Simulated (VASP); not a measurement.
# SrScSnH (P3m1) in VASP: single point with PBEsol

Aim: the single point of SrScSnH with PBEsol.

Program: VASP 6.6.1. These are calculated values, not measurements. Logs are shortened: lines on timing, memory, paths and dates and some standing lists are left out, and cuts for length are marked.

### 1 The cell of the first run

It takes space group P3m1 (No. 156, trigonal). The conventional cell has a = 4.676 Å, b = 4.676 Å, c = 5.415 Å, α = 90.00°, β = 90.00°, γ = 120.00°. Around Sr (site symmetry 3m) lie 3 H at 2.72 Å. Sc (site symmetry 3m) is surrounded by 1 H at 1.82 Å. Around Sn (site symmetry 3m) lie 3 Sc at 2.82 Å. H (site symmetry 3m) has 1 Sc at 1.82 Å as nearest neighbours.

### 2 Single point, PBEsol (Ga replaced by Sc, lengths x 1.059, strained and moved within the space group)

File INCAR:

```
SYSTEM = SrScSnH
ALGO = Normal
EDIFF = 1E-6
ENCUT = 520
GGA = PS
ISIF = 2
ISMEAR = 0
LASPH = .True.
LCHARG = .False.
LREAL = .False.
LWAVE = .False.
NBANDS = 26
NELM = 100
PREC = Accurate
SIGMA = 0.02
```

File KPOINTS:

```
k-points
0
Gamma
  9 9 8
  0 0 0
```

File POSCAR:

```
SrScSnH
1.0
    4.6764574966      0.0000000000      0.0000000000
   -2.3382287483      4.0499309917      0.0000000000
    0.0000000000      0.0000000000      5.4153371912
Sr Sc Sn H
1 1 1 1
Direct
    0.0000000000      0.0000000000      0.0000000000
    0.6666666667      0.3333333333      0.6006000000
    0.3333333333      0.6666666667      0.4521000000
    0.6666666667      0.3333333333      0.9366000000
```

Potentials or basis: VASP PAW PBE potentials, release 64 (Sr_sv, Sc_sv, Sn_d, H).

Started as:

```sh
$ cat potpaw_PBE.64/Sr_sv/POTCAR potpaw_PBE.64/Sc_sv/POTCAR potpaw_PBE.64/Sn_d/POTCAR potpaw_PBE.64/H/POTCAR > POTCAR
$ mpirun -np 1 vasp_std > vasp.out
```

OUTCAR:

```text
SYSTEM = SrScSnH
   EDIFF = 1E-6
   ENCUT = 520
   GGA = PS
   ISIF = 2
   ISMEAR = 0
   LASPH = .True.
   LREAL = .False.
   NELM = 100
   PREC = Accurate

 ion  position               nearest neighbor table
   1  0.000  0.000  0.000-   4 2.72   4 2.72   4 2.72   2 3.46   2 3.46   2 3.46   3 3.64   3 3.64
                             3 3.64   3 4.01   3 4.01   3 4.01   2 4.23   2 4.23   2 4.23
   2  0.667  0.333  0.601-   4 1.82   3 2.82   3 2.82   3 2.82   1 3.46   1 3.46   1 3.46   1 4.23
                             1 4.23   1 4.23
   3  0.333  0.667  0.452-   2 2.82   2 2.82   2 2.82   1 3.64   1 3.64   1 3.64   1 4.01   1 4.01
                             1 4.01
   4  0.667  0.333  0.937-   2 1.82   1 2.72   1 2.72   1 2.72

  LATTYP: Found a hexagonal cell.
 ALAT       =     4.6764574966
 C/A-ratio  =     1.1579998739

  Lattice vectors:

 A1 = (   4.6764574966,   0.0000000000,   0.0000000000)
 A2 = (  -2.3382287483,   4.0499309917,   0.0000000000)
 A3 = (   0.0000000000,   0.0000000000,   5.4153371912)

Analysis of symmetry for initial positions (statically):
=====================================================================
 Subroutine PRICEL returns:
 Original cell was already a primitive cell.

 Routine SETGRP: Setting up the symmetry group for a
 hexagonal supercell.

 Subroutine GETGRP returns: Found  6 space group operations
 (whereof  6 operations were pure point group operations)
 out of a pool of 24 trial point group operations.

The static configuration has the point symmetry C_3v.

Analysis of symmetry for dynamics (positions and initial velocities):
=====================================================================
 Subroutine PRICEL returns:
 Original cell was already a primitive cell.

 Routine SETGRP: Setting up the symmetry group for a
 hexagonal supercell.

 Subroutine GETGRP returns: Found  6 space group operations
 (whereof  6 operations were pure point group operations)
 out of a pool of 24 trial point group operations.

The dynamic configuration has the point symmetry C_3v.

 Subroutine INISYM returns: Found  6 space group operations
 (whereof  6 operations are pure point group operations),
 and found     1 'primitive' translations

----------------------------------------------------------------------------------------

                                     Primitive cell

  volume of cell :     102.5629

  direct lattice vectors                    reciprocal lattice vectors
     4.676457497  0.000000000  0.000000000     0.213837077  0.123458894  0.000000000
    -2.338228748  4.049930992  0.000000000     0.000000000  0.246917788  0.000000000
     0.000000000  0.000000000  5.415337191     0.000000000  0.000000000  0.184660708

  length of vectors
     4.676457497  4.676457497  5.415337191     0.246917787  0.246917788  0.184660708

  position of ions in fractional coordinates (direct lattice)
     0.000000000  0.000000000  0.000000000
     0.666666667  0.333333333  0.600600000
     0.333333333  0.666666667  0.452100000
     0.666666667  0.333333333  0.936600000

  ion indices of the primitive-cell ions
   primitive index   ion index
                 1           1
                 2           2
                 3           3
                 4           4

----------------------------------------------------------------------------------------

 KPOINTS: k-points

Automatic generation of k-mesh.
 Grid dimensions read from file:
 generate k-points for:    9    9    8

 Generating k-lattice:

  Cartesian coordinates                     Fractional coordinates (reciprocal lattice)
     0.023759675  0.013717655  0.000000000     0.111111111  0.000000000  0.000000000
     0.000000000  0.027435310  0.000000000     0.000000000  0.111111111  0.000000000
     0.000000000  0.000000000  0.023082589     0.000000000  0.000000000  0.125000000

  Length of vectors
     0.027435310  0.027435310  0.023082589

  Shift w.r.t. Gamma in fractional coordinates (k-lattice)
     0.000000000  0.000000000  0.000000000

 Subroutine IBZKPT returns following result:
 ===========================================

 Found     81 irreducible k-points:

 Following reciprocal coordinates:
            Coordinates               Weight
  0.000000  0.000000  0.000000      1.000000
  0.111111 -0.000000  0.000000      6.000000
  0.222222  0.000000  0.000000      6.000000
  0.333333  0.000000  0.000000      6.000000
  0.444444  0.000000  0.000000      6.000000
  0.111111  0.111111  0.000000      6.000000
[... 16 lines left out ...]
  0.222222  0.111111  0.125000     12.000000
 -0.111111  0.333333  0.125000     12.000000
 [... further k-points ...]
   k-points           NKPTS =     81   k-points in BZ     NKDIM =     81   number of bands    NBANDS=     26
   number of dos      NEDOS =    301   number of ions     NIONS =      4
   total plane-waves  NPLWV =  51840
   dimension x,y,z NGX =    36 NGY =   36 NGZ =   40
   dimension x,y,z NGXF=    72 NGYF=   72 NGZF=   80
   ions per type =               1   1   1   1
   NGX,Y,Z   is equivalent  to a cutoff of  12.80, 12.80, 12.28 a.u.
   NGXF,Y,Z  is equivalent  to a cutoff of  25.60, 25.60, 24.56 a.u.
 SYSTEM =  SrScSnH
   PREC   = accura    normal or accurate (medium, high low for compatibility)
   ISTART =      0    job   : 0-new  1-cont  2-samecut
   ICHARG =      2    charge: 1-file 2-atom 10-const
   ISPIN  =      1    spin polarized calculation?
   LNONCOLLINEAR =      F non collinear calculations
   LSORBIT =      F    spin-orbit coupling
   LASPH  =      T    aspherical Exc in radial PAW
   ENCUT  =  520.0 eV  38.22 Ry    6.18 a.u.   8.70  8.70 10.07*2*pi/ulx,y,z
   NELM   =    100;   NELMIN=  2; NELMDL= -5     # of ELM steps
   EDIFF  = 0.1E-05   stopping-criterion for ELM
   LREAL  =      F    real-space projection
   EDIFFG = 0.1E-04   stopping-criterion for IOM
   NSW    =      0    number of steps for IOM
   IBRION =     -1    ionic relax: 0-MD 1-quasi-New 2-CG
   NFREE  =      0    steps in history (QN), initial steepest desc. (CG)
   ISIF   =      2    stress and relaxation
   ISYM   =      2    0-nonsym 1-usesym 2-fastsym
   POTIM  = 0.5000    time-step for ionic-motion
   TEBEG  =    0.0;   TEEND  =   0.0 temperature during run
   PSTRESS=    0.0 pullay stress
   NELECT =      36.0000    total number of electrons
   NUPDOWN=      -1.0000    fix difference up-down
   EMIN   =  10.00;   EMAX   =-10.00  energy-range for DOS
   EFERMI =   0.00;   METHOD = LEGACY
   ISMEAR =     0;   SIGMA  =   0.02  broadening in eV -4-tet -1-fermi 0-gaus
   EFERMI_NEDOS =   21; number of points for ismear=-14 and -15
   IALGO  =     38    algorithm
   IMIX   =      4    mixing-type and parameters
     AMIX     =   0.40;   BMIX     =  1.00
     AMIX_MAG =   1.60;   BMIX_MAG =  1.00
  volume/ion in A,a.u.               =      25.64       173.03
  Fermi-wavevector in a.u.,A,eV,Ry     =   1.154815  2.182283 18.144688  1.333597
  Thomas-Fermi vector in A             =   2.291448
   LORBIT       =      0    0 simple, 1 ext, 2 COOP (PROOUT), +10 PAW based schemes
   GGA     = PS    functional components
   LHFCALC =     F    Hartree Fock is set to
   AEXX    =    0.0000 exact exchange contribution
   IVDW    =     0    specifies the selected vdW correction
   LEPSILON=     F    determine dielectric tensor
   LRPA    =     F    only Hartree local field effects (RPA)
 non-spin polarized calculation
 Gauss-broadening in eV      SIGMA  =   0.02
  energy-cutoff  :      520.00
  volume of cell :      102.56
 maximum number of plane-waves:      2780
 NGX is ok and might be reduce to    36
   NGX = 17   NGY = 17   NGZ = 21

 number of electron      36.0000013 magnetization

 Free energy of the ion-electron system (eV)
  ---------------------------------------------------
  ext. energy  EPLUGINS =         0.00000000
  ---------------------------------------------------
  free energy    TOTEN  =       -17.51747904 eV

  energy without entropy =      -17.51747904  energy(sigma->0) =      -17.51747904

 E-fermi :   3.3866     XC(G=0):  -9.0681

 val. band max:        3.1712262130   @ k =   0.0000   0.4444   0.1250
 cond. band min:       3.5957875409   @ k =   0.3333   0.3333   0.5000
 fundamental gap:      0.4245613279
 Fermi energy:         3.3865760213

 k-point     1 :       0.0000    0.0000    0.0000
  band No.  band energies     occupation
      1     -46.0576      2.00000
      2     -32.4315      2.00000
      3     -24.8694      2.00000
      4     -24.7945      2.00000
      5     -24.7945      2.00000
      6     -16.7451      2.00000
[... 18 lines left out ...]
     25       7.0883      0.00000
     26       7.0883      0.00000

 k-point     2 :       0.1111   -0.0000    0.0000
  band No.  band energies     occupation
      1     -46.0576      2.00000
      2     -32.4312      2.00000
      3     -24.8693      2.00000
      4     -24.7951      2.00000
      5     -24.7945      2.00000
      6     -16.7450      2.00000
[... 18 lines left out ...]
     25       7.2018      0.00000
     26       7.2026      0.00000

 k-point     3 :       0.2222    0.0000    0.0000
  band No.  band energies     occupation
      1     -46.0575      2.00000
      2     -32.4304      2.00000
      3     -24.8691      2.00000
      4     -24.7965      2.00000
      5     -24.7946      2.00000
      6     -16.7451      2.00000
[... 18 lines left out ...]
     25       7.3894      0.00000
     26       7.4897      0.00000

 k-point     4 :       0.3333    0.0000    0.0000
  band No.  band energies     occupation
      1     -46.0574      2.00000
      2     -32.4294      2.00000
      3     -24.8689      2.00000
      4     -24.7982      2.00000
      5     -24.7947      2.00000
      6     -16.7466      2.00000
[... 18 lines left out ...]
     25       7.4639      0.00000
     26       7.8896      0.00000

 k-point     5 :       0.4444    0.0000    0.0000
  band No.  band energies     occupation
      1     -46.0573      2.00000
      2     -32.4288      2.00000
      3     -24.8688      2.00000
      4     -24.7992      2.00000
      5     -24.7948      2.00000
      6     -16.7483      2.00000
[... 18 lines left out ...]
     25       7.5652      0.00000
     26       7.7204      0.00000

 k-point     6 :       0.1111    0.1111    0.0000
  band No.  band energies     occupation
      1     -46.0575      2.00000
      2     -32.4306      2.00000
      3     -24.8692      2.00000
      4     -24.7960      2.00000
      5     -24.7947      2.00000
      6     -16.7449      2.00000
[... 427 lines left out ...]
 k-point    21 :       0.0000    0.4444    0.1250
  band No.  band energies     occupation
      1     -46.0573      2.00000
      2     -32.4287      2.00000
      3     -24.8689      2.00000
      4     -24.7993      2.00000
      5     -24.7948      2.00000
      6     -16.7482      2.00000
[... 18 lines left out ...]
     25       7.5865      0.00000
     26       7.6478      0.00000

 k-point    22 :       0.1111    0.1111    0.1250
  band No.  band energies     occupation
      1     -46.0575      2.00000
      2     -32.4306      2.00000
      3     -24.8693      2.00000
      4     -24.7960      2.00000
      5     -24.7946      2.00000
      6     -16.7448      2.00000
[... 18 lines left out ...]
     25       7.2281      0.00000
     26       7.6442      0.00000

 k-point    23 :       0.2222    0.1111    0.1250
  band No.  band energies     occupation
      1     -46.0574      2.00000
      2     -32.4297      2.00000
      3     -24.8691      2.00000
      4     -24.7974      2.00000
      5     -24.7949      2.00000
      6     -16.7453      2.00000
[... 18 lines left out ...]
     25       7.3572      0.00000
     26       7.7459      0.00000

 k-point    24 :      -0.1111    0.3333    0.1250
  band No.  band energies     occupation
      1     -46.0574      2.00000
      2     -32.4297      2.00000
      3     -24.8691      2.00000
      4     -24.7974      2.00000
      5     -24.7949      2.00000
      6     -16.7455      2.00000
[... 18 lines left out ...]
     25       7.2441      0.00000
     26       7.7763      0.00000

 [... further k-points ...]
[... 5 lines left out ...]
  --------------------------------------------------------------------------------------
  -------------------------------------------------------------------------------------
  Total       -0.2682269     -0.2682269     -0.0062649     -0.0000000      0.0000000      0.0000000
  in kB       -4.1900853     -4.1900853     -0.0978673     -0.0000000      0.0000000      0.0000000
  external PRESSURE =      -2.8260126 kB  Pullay stress =       0.0000000 kB

 VOLUME and BASIS-vectors are now :
 -----------------------------------------------------------------------------
  energy-cutoff  :      520.00
  volume of cell :      102.56
      direct lattice vectors                 reciprocal lattice vectors
     4.676457497  0.000000000  0.000000000     0.213837077  0.123458894  0.000000000
    -2.338228748  4.049930992  0.000000000     0.000000000  0.246917788  0.000000000
     0.000000000  0.000000000  5.415337191     0.000000000  0.000000000  0.184660708

 POSITION                                       TOTAL-FORCE (eV/Angst)
 -----------------------------------------------------------------------------------
      0.00000      0.00000      0.00000         0.000000     -0.000000      0.800076
      2.33823      1.34998      3.25245        -0.000000      0.000000     -2.034062
     -0.00000      2.69995      2.44827         0.000000      0.000000      0.207690
      2.33823      1.34998      5.07200         0.000000     -0.000000      1.026296
 -----------------------------------------------------------------------------------
    total drift:                               -0.000000     -0.000000     -0.000710

  FREE ENERGIE OF THE ION-ELECTRON SYSTEM (eV)
  ---------------------------------------------------
  free  energy   TOTEN  =       -17.5174790356 eV

  energy  without entropy=      -17.5174790356  energy(sigma->0) =      -17.51747904
```

It took 3.7 min on 1 thread of AMD EPYC 7R43 (Zen 3), shared host; peak memory 0.35 GiB.

What came out:

```
Free energy            : -17.5175 eV
Pressure               : -0.3 GPa
Largest force          : 2.034 eV/Å
Band gap on the k mesh : 0.42 eV, indirect (least direct gap 0.80 eV)
```

Forces in eV/Å, atoms in the order of the input:
```
Sr   0.000  0.000  0.800
Sc   0.000  0.000 -2.034
Sn   0.000  0.000  0.208
H    0.000  0.000  1.026
```

Caveat: the PAW data sets were made with another functional, which shifts forces and pressure a little; spin-orbit coupling is left out, which moves the levels of the heavy elements; an odd mesh through Γ misses points on the zone boundary, where band edges often lie.
